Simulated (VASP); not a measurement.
# NbZn3 (Pm-3m) in VASP: single point with PBEsol

Aim: the single point of NbZn3 with PBEsol.

Program: VASP 6.6.1. These are calculated values, not measurements. Logs are shortened: lines on timing, memory, paths and dates and some standing lists are left out, and cuts for length are marked.

### Step 1. The cell of the first run

The structure is cubic, space group Pm-3m (No. 221). Conventional cell: a = 3.934 Å, b = 3.934 Å, c = 3.934 Å, α = 90.00°, β = 90.00°, γ = 90.00°. Within 3.7 Å of Nb (site symmetry m-3m) lie 12 Zn at 2.78 Å. Within 3.7 Å of Zn (site symmetry 4/mmm) lie 4 Nb at 2.78 Å and 8 Zn at 2.78 Å.

### Step 2. Single point, PBEsol

Input file INCAR:

```
  PREC = Accurate
  ENCUT = 520
  EDIFF = 1E-6
  ISMEAR = 0
  SIGMA = 0.05
  LREAL = False
  LASPH = True
  NELM = 100
  ALGO = Fast
  ISIF = 2
  LWAVE = False
  LCHARG = False
  GGA = PS
  NBANDS = 32
```

Input file KPOINTS:

```
Automatic mesh
0
Gamma
  8 8 8
```

Input file POSCAR:

```
NbZn3
1.0
    3.9340000000      0.0000000000      0.0000000000
    0.0000000000      3.9340000000      0.0000000000
    0.0000000000      0.0000000000      3.9340000000
Nb Zn
1 3
Direct
    0.0000000000      0.0000000000      0.0000000000
    0.0000000000      0.5000000000      0.5000000000
    0.5000000000      0.0000000000      0.5000000000
    0.5000000000      0.5000000000      0.0000000000
```

Potentials or basis: VASP PAW PBE potentials, release 64 (Nb_sv, Zn).

Command:

```
$ cat potpaw_PBE.64/Nb_sv/POTCAR potpaw_PBE.64/Zn/POTCAR > POTCAR
$ mpirun -np 1 vasp_std > vasp.out
```

OUTCAR:

```text
PREC = Accurate
   ENCUT = 520
   EDIFF = 1E-6
   ISMEAR = 0
   LREAL = False
   LASPH = True
   NELM = 100
   ISIF = 2
   GGA = PS

 ion  position               nearest neighbor table
   1  0.000  0.000  0.000-   2 2.78   3 2.78   4 2.78   2 2.78   3 2.78   2 2.78   4 2.78   2 2.78
                             3 2.78   4 2.78   3 2.78   4 2.78
   2  0.000  0.500  0.500-   1 2.78   3 2.78   4 2.78   1 2.78   4 2.78   1 2.78   3 2.78   1 2.78
                             3 2.78   4 2.78   4 2.78   3 2.78
   3  0.500  0.000  0.500-   1 2.78   2 2.78   4 2.78   1 2.78   4 2.78   2 2.78   4 2.78   4 2.78
                             1 2.78   2 2.78   1 2.78   2 2.78
   4  0.500  0.500  0.000-   1 2.78   2 2.78   3 2.78   2 2.78   3 2.78   1 2.78   3 2.78   3 2.78
                             1 2.78   2 2.78   2 2.78   1 2.78

  LATTYP: Found a simple cubic cell.
 ALAT       =     3.9340000000

  Lattice vectors:

 A1 = (   3.9340000000,   0.0000000000,   0.0000000000)
 A2 = (   0.0000000000,   3.9340000000,   0.0000000000)
 A3 = (   0.0000000000,   0.0000000000,   3.9340000000)

Analysis of symmetry for initial positions (statically):
=====================================================================
 Subroutine PRICEL returns:
 Original cell was already a primitive cell.

 Routine SETGRP: Setting up the symmetry group for a
 simple cubic supercell.

 Subroutine GETGRP returns: Found 48 space group operations
 (whereof 48 operations were pure point group operations)
 out of a pool of 48 trial point group operations.

The static configuration has the point symmetry O_h .

Analysis of symmetry for dynamics (positions and initial velocities):
=====================================================================
 Subroutine PRICEL returns:
 Original cell was already a primitive cell.

 Routine SETGRP: Setting up the symmetry group for a
 simple cubic supercell.

 Subroutine GETGRP returns: Found 48 space group operations
 (whereof 48 operations were pure point group operations)
 out of a pool of 48 trial point group operations.

The dynamic configuration has the point symmetry O_h .

 Subroutine INISYM returns: Found 48 space group operations
 (whereof 48 operations are pure point group operations),
 and found     1 'primitive' translations

----------------------------------------------------------------------------------------

                                     Primitive cell

  volume of cell :      60.8840

  direct lattice vectors                    reciprocal lattice vectors
     3.934000000  0.000000000  0.000000000     0.254194204  0.000000000  0.000000000
     0.000000000  3.934000000  0.000000000     0.000000000  0.254194204  0.000000000
     0.000000000  0.000000000  3.934000000     0.000000000  0.000000000  0.254194204

  length of vectors
     3.934000000  3.934000000  3.934000000     0.254194204  0.254194204  0.254194204

  position of ions in fractional coordinates (direct lattice)
     0.000000000  0.000000000  0.000000000
     0.000000000  0.500000000  0.500000000
     0.500000000  0.000000000  0.500000000
     0.500000000  0.500000000  0.000000000

  ion indices of the primitive-cell ions
   primitive index   ion index
                 1           1
                 2           2
                 3           3
                 4           4

----------------------------------------------------------------------------------------

 KPOINTS: Automatic mesh

Automatic generation of k-mesh.
 Grid dimensions read from file:
 generate k-points for:    8    8    8

 Generating k-lattice:

  Cartesian coordinates                     Fractional coordinates (reciprocal lattice)
     0.031774276  0.000000000  0.000000000     0.125000000  0.000000000  0.000000000
     0.000000000  0.031774276  0.000000000     0.000000000  0.125000000  0.000000000
     0.000000000  0.000000000  0.031774276     0.000000000  0.000000000  0.125000000

  Length of vectors
     0.031774276  0.031774276  0.031774276

  Shift w.r.t. Gamma in fractional coordinates (k-lattice)
     0.000000000  0.000000000  0.000000000

 Subroutine IBZKPT returns following result:
 ===========================================

 Found     35 irreducible k-points:

 Following reciprocal coordinates:
            Coordinates               Weight
  0.000000  0.000000  0.000000      1.000000
  0.125000  0.000000  0.000000      6.000000
  0.250000  0.000000  0.000000      6.000000
  0.375000  0.000000  0.000000      6.000000
  0.500000  0.000000  0.000000      3.000000
  0.125000  0.125000  0.000000     12.000000
[... 16 lines left out ...]
  0.375000  0.375000  0.125000     24.000000
  0.500000  0.375000  0.125000     24.000000
 [... further k-points ...]
   k-points           NKPTS =     35   k-points in BZ     NKDIM =     35   number of bands    NBANDS=     32
   number of dos      NEDOS =    301   number of ions     NIONS =      4
   total plane-waves  NPLWV =  27000
   dimension x,y,z NGX =    30 NGY =   30 NGZ =   30
   dimension x,y,z NGXF=    60 NGYF=   60 NGZF=   60
   ions per type =               1   3
   NGX,Y,Z   is equivalent  to a cutoff of  12.68, 12.68, 12.68 a.u.
   NGXF,Y,Z  is equivalent  to a cutoff of  25.36, 25.36, 25.36 a.u.
 SYSTEM =  unknown system
   PREC   = accura    normal or accurate (medium, high low for compatibility)
   ISTART =      0    job   : 0-new  1-cont  2-samecut
   ICHARG =      2    charge: 1-file 2-atom 10-const
   ISPIN  =      1    spin polarized calculation?
   LNONCOLLINEAR =      F non collinear calculations
   LSORBIT =      F    spin-orbit coupling
   LASPH  =      T    aspherical Exc in radial PAW
   ENCUT  =  520.0 eV  38.22 Ry    6.18 a.u.   7.31  7.31  7.31*2*pi/ulx,y,z
   NELM   =    100;   NELMIN=  2; NELMDL= -5     # of ELM steps
   EDIFF  = 0.1E-05   stopping-criterion for ELM
   LREAL  =      F    real-space projection
   EDIFFG = 0.1E-04   stopping-criterion for IOM
   NSW    =      0    number of steps for IOM
   IBRION =     -1    ionic relax: 0-MD 1-quasi-New 2-CG
   NFREE  =      0    steps in history (QN), initial steepest desc. (CG)
   ISIF   =      2    stress and relaxation
   ISYM   =      2    0-nonsym 1-usesym 2-fastsym
   POTIM  = 0.5000    time-step for ionic-motion
   TEBEG  =    0.0;   TEEND  =   0.0 temperature during run
   PSTRESS=    0.0 pullay stress
   NELECT =      49.0000    total number of electrons
   NUPDOWN=      -1.0000    fix difference up-down
   EMIN   =  10.00;   EMAX   =-10.00  energy-range for DOS
   EFERMI =   0.00;   METHOD = LEGACY
   ISMEAR =     0;   SIGMA  =   0.05  broadening in eV -4-tet -1-fermi 0-gaus
   EFERMI_NEDOS =   21; number of points for ismear=-14 and -15
   IALGO  =     68    algorithm
   IMIX   =      4    mixing-type and parameters
     AMIX     =   0.40;   BMIX     =  1.00
     AMIX_MAG =   1.60;   BMIX_MAG =  1.00
  volume/ion in A,a.u.               =      15.22       102.72
  Fermi-wavevector in a.u.,A,eV,Ry     =   1.522787  2.877650 31.550282  2.318880
  Thomas-Fermi vector in A             =   2.631319
   LORBIT       =      0    0 simple, 1 ext, 2 COOP (PROOUT), +10 PAW based schemes
   GGA     = PS    functional components
   LHFCALC =     F    Hartree Fock is set to
   AEXX    =    0.0000 exact exchange contribution
   IVDW    =     0    specifies the selected vdW correction
   LEPSILON=     F    determine dielectric tensor
   LRPA    =     F    only Hartree local field effects (RPA)
 non-spin polarized calculation
 RMM-DIIS sequential band-by-band and
 Gauss-broadening in eV      SIGMA  =   0.05
  energy-cutoff  :      520.00
  volume of cell :       60.88
 maximum number of plane-waves:      1666
 NGX is ok and might be reduce to    30
   NGX = 15   NGY = 15   NGZ = 15

 number of electron      48.9999994 magnetization

 Free energy of the ion-electron system (eV)
  ---------------------------------------------------
  ext. energy  EPLUGINS =         0.00000000
  ---------------------------------------------------
  free energy    TOTEN  =       -16.36051446 eV

  energy without entropy =      -16.35730137  energy(sigma->0) =      -16.35890792

 E-fermi :   5.1174     XC(G=0): -12.2177

 val. band max:        5.1040711269   @ k =   0.3750   0.2500   0.1250
 cond. band min:       5.2010371162   @ k =   0.1250   0.0000   0.0000
 fundamental gap:      0.0969659893
 Fermi energy:         5.1174023195

 k-point     1 :       0.0000    0.0000    0.0000
  band No.  band energies     occupation
      1     -49.4108      2.00000
      2     -25.4989      2.00000
      3     -25.4989      2.00000
      4     -25.4989      2.00000
      5      -4.0729      2.00000
      6      -2.3989      2.00000
[... 24 lines left out ...]
     31      11.7683      0.00000
     32      13.1955      0.00000

 k-point     2 :       0.1250    0.0000    0.0000
  band No.  band energies     occupation
      1     -49.4105      2.00000
      2     -25.5063      2.00000
      3     -25.4986      2.00000
      4     -25.4986      2.00000
      5      -3.9033      2.00000
      6      -2.3615      2.00000
[... 24 lines left out ...]
     31      12.4464      0.00000
     32      13.3443      0.00000

 k-point     3 :       0.2500    0.0000    0.0000
  band No.  band energies     occupation
      1     -49.4098      2.00000
      2     -25.5241      2.00000
      3     -25.4980      2.00000
      4     -25.4980      2.00000
      5      -3.4164      2.00000
      6      -2.2592      2.00000
[... 24 lines left out ...]
     31      13.1400      0.00000
     32      13.1403      0.00000

 k-point     4 :       0.3750    0.0000    0.0000
  band No.  band energies     occupation
      1     -49.4091      2.00000
      2     -25.5419      2.00000
      3     -25.4974      2.00000
      4     -25.4974      2.00000
      5      -2.7329      2.00000
      6      -2.1369      2.00000
[... 654 lines left out ...]
     31      12.1694      0.00000
     32      13.8232      0.00000

 k-point    23 :       0.3750    0.3750    0.1250
  band No.  band energies     occupation
      1     -49.4073      2.00000
      2     -25.5361      2.00000
      3     -25.5348      2.00000
      4     -25.5018      2.00000
      5      -2.2168      2.00000
      6      -2.0181      2.00000
[... 24 lines left out ...]
     31      11.8109      0.00000
     32      12.7604      0.00000

 k-point    24 :       0.5000    0.3750    0.1250
  band No.  band energies     occupation
      1     -49.4071      2.00000
      2     -25.5420      2.00000
      3     -25.5345      2.00000
      4     -25.5014      2.00000
      5      -2.1376      2.00000
      6      -2.0506      2.00000
[... 24 lines left out ...]
     31      11.7293      0.00000
     32      13.8373      0.00000

 [... further k-points ...]

------------------------ aborting loop because EDIFF is reached ----------------------------------------

  FORCE on cell =-STRESS in cart. coord.  units (eV):
  Direction    XX          YY          ZZ          XY          YZ          ZX
  --------------------------------------------------------------------------------------
  -------------------------------------------------------------------------------------
  Total       -1.9424352     -1.9424352     -1.9424352      0.0000000      0.0000000      0.0000000
  in kB      -51.1156703    -51.1156703    -51.1156703      0.0000000      0.0000000      0.0000000
  external PRESSURE =     -51.1156703 kB  Pullay stress =       0.0000000 kB

 VOLUME and BASIS-vectors are now :
 -----------------------------------------------------------------------------
  energy-cutoff  :      520.00
  volume of cell :       60.88
      direct lattice vectors                 reciprocal lattice vectors
     3.934000000  0.000000000  0.000000000     0.254194204  0.000000000  0.000000000
     0.000000000  3.934000000  0.000000000     0.000000000  0.254194204  0.000000000
     0.000000000  0.000000000  3.934000000     0.000000000  0.000000000  0.254194204

 POSITION                                       TOTAL-FORCE (eV/Angst)
 -----------------------------------------------------------------------------------
      0.00000      0.00000      0.00000         0.000000      0.000000      0.000000
      0.00000      1.96700      1.96700         0.000000      0.000000      0.000000
      1.96700      0.00000      1.96700         0.000000      0.000000      0.000000
      1.96700      1.96700      0.00000         0.000000      0.000000      0.000000
 -----------------------------------------------------------------------------------
    total drift:                                0.000000      0.000000     -0.000000

  FREE ENERGIE OF THE ION-ELECTRON SYSTEM (eV)
  ---------------------------------------------------
  free  energy   TOTEN  =       -16.3605144569 eV

  energy  without entropy=      -16.3573013731  energy(sigma->0) =      -16.35890792
```

Run time: 40 s. Hardware: 1 thread of Intel Xeon 6975P-C (Granite Rapids), shared host; peak memory 0.2 GiB.

What came out:

| Item | Value |
| --- | --- |
| Free energy | -16.3605 eV |
| Pressure | -5.1 GPa |
| Band gap on the k mesh | zero (an odd number of electrons rules out a gap without spin polarisation) |

Levels at points of the mesh, in eV from the Fermi level:
```tsv
k point	band 22	band 23	band 24	band 25	band 26	band 27	band 28	band 29
(0.00, 0.00, 0.00)	-1.35	0.46	0.46	0.46	1.52	1.52	1.52	5.81
(0.50, 0.00, 0.00)	-1.07	-1.01	-1.01	1.50	1.67	3.24	4.46	4.46
(0.50, 0.50, 0.00)	-3.33	-3.33	-0.32	-0.32	1.74	2.47	2.68	5.40
(0.50, 0.50, 0.50)	-2.86	-2.43	-0.99	-0.99	-0.99	2.09	2.09	4.48
```

Caveat: the cell stands under tension; the PAW data sets were made with another functional, which shifts forces and pressure a little.
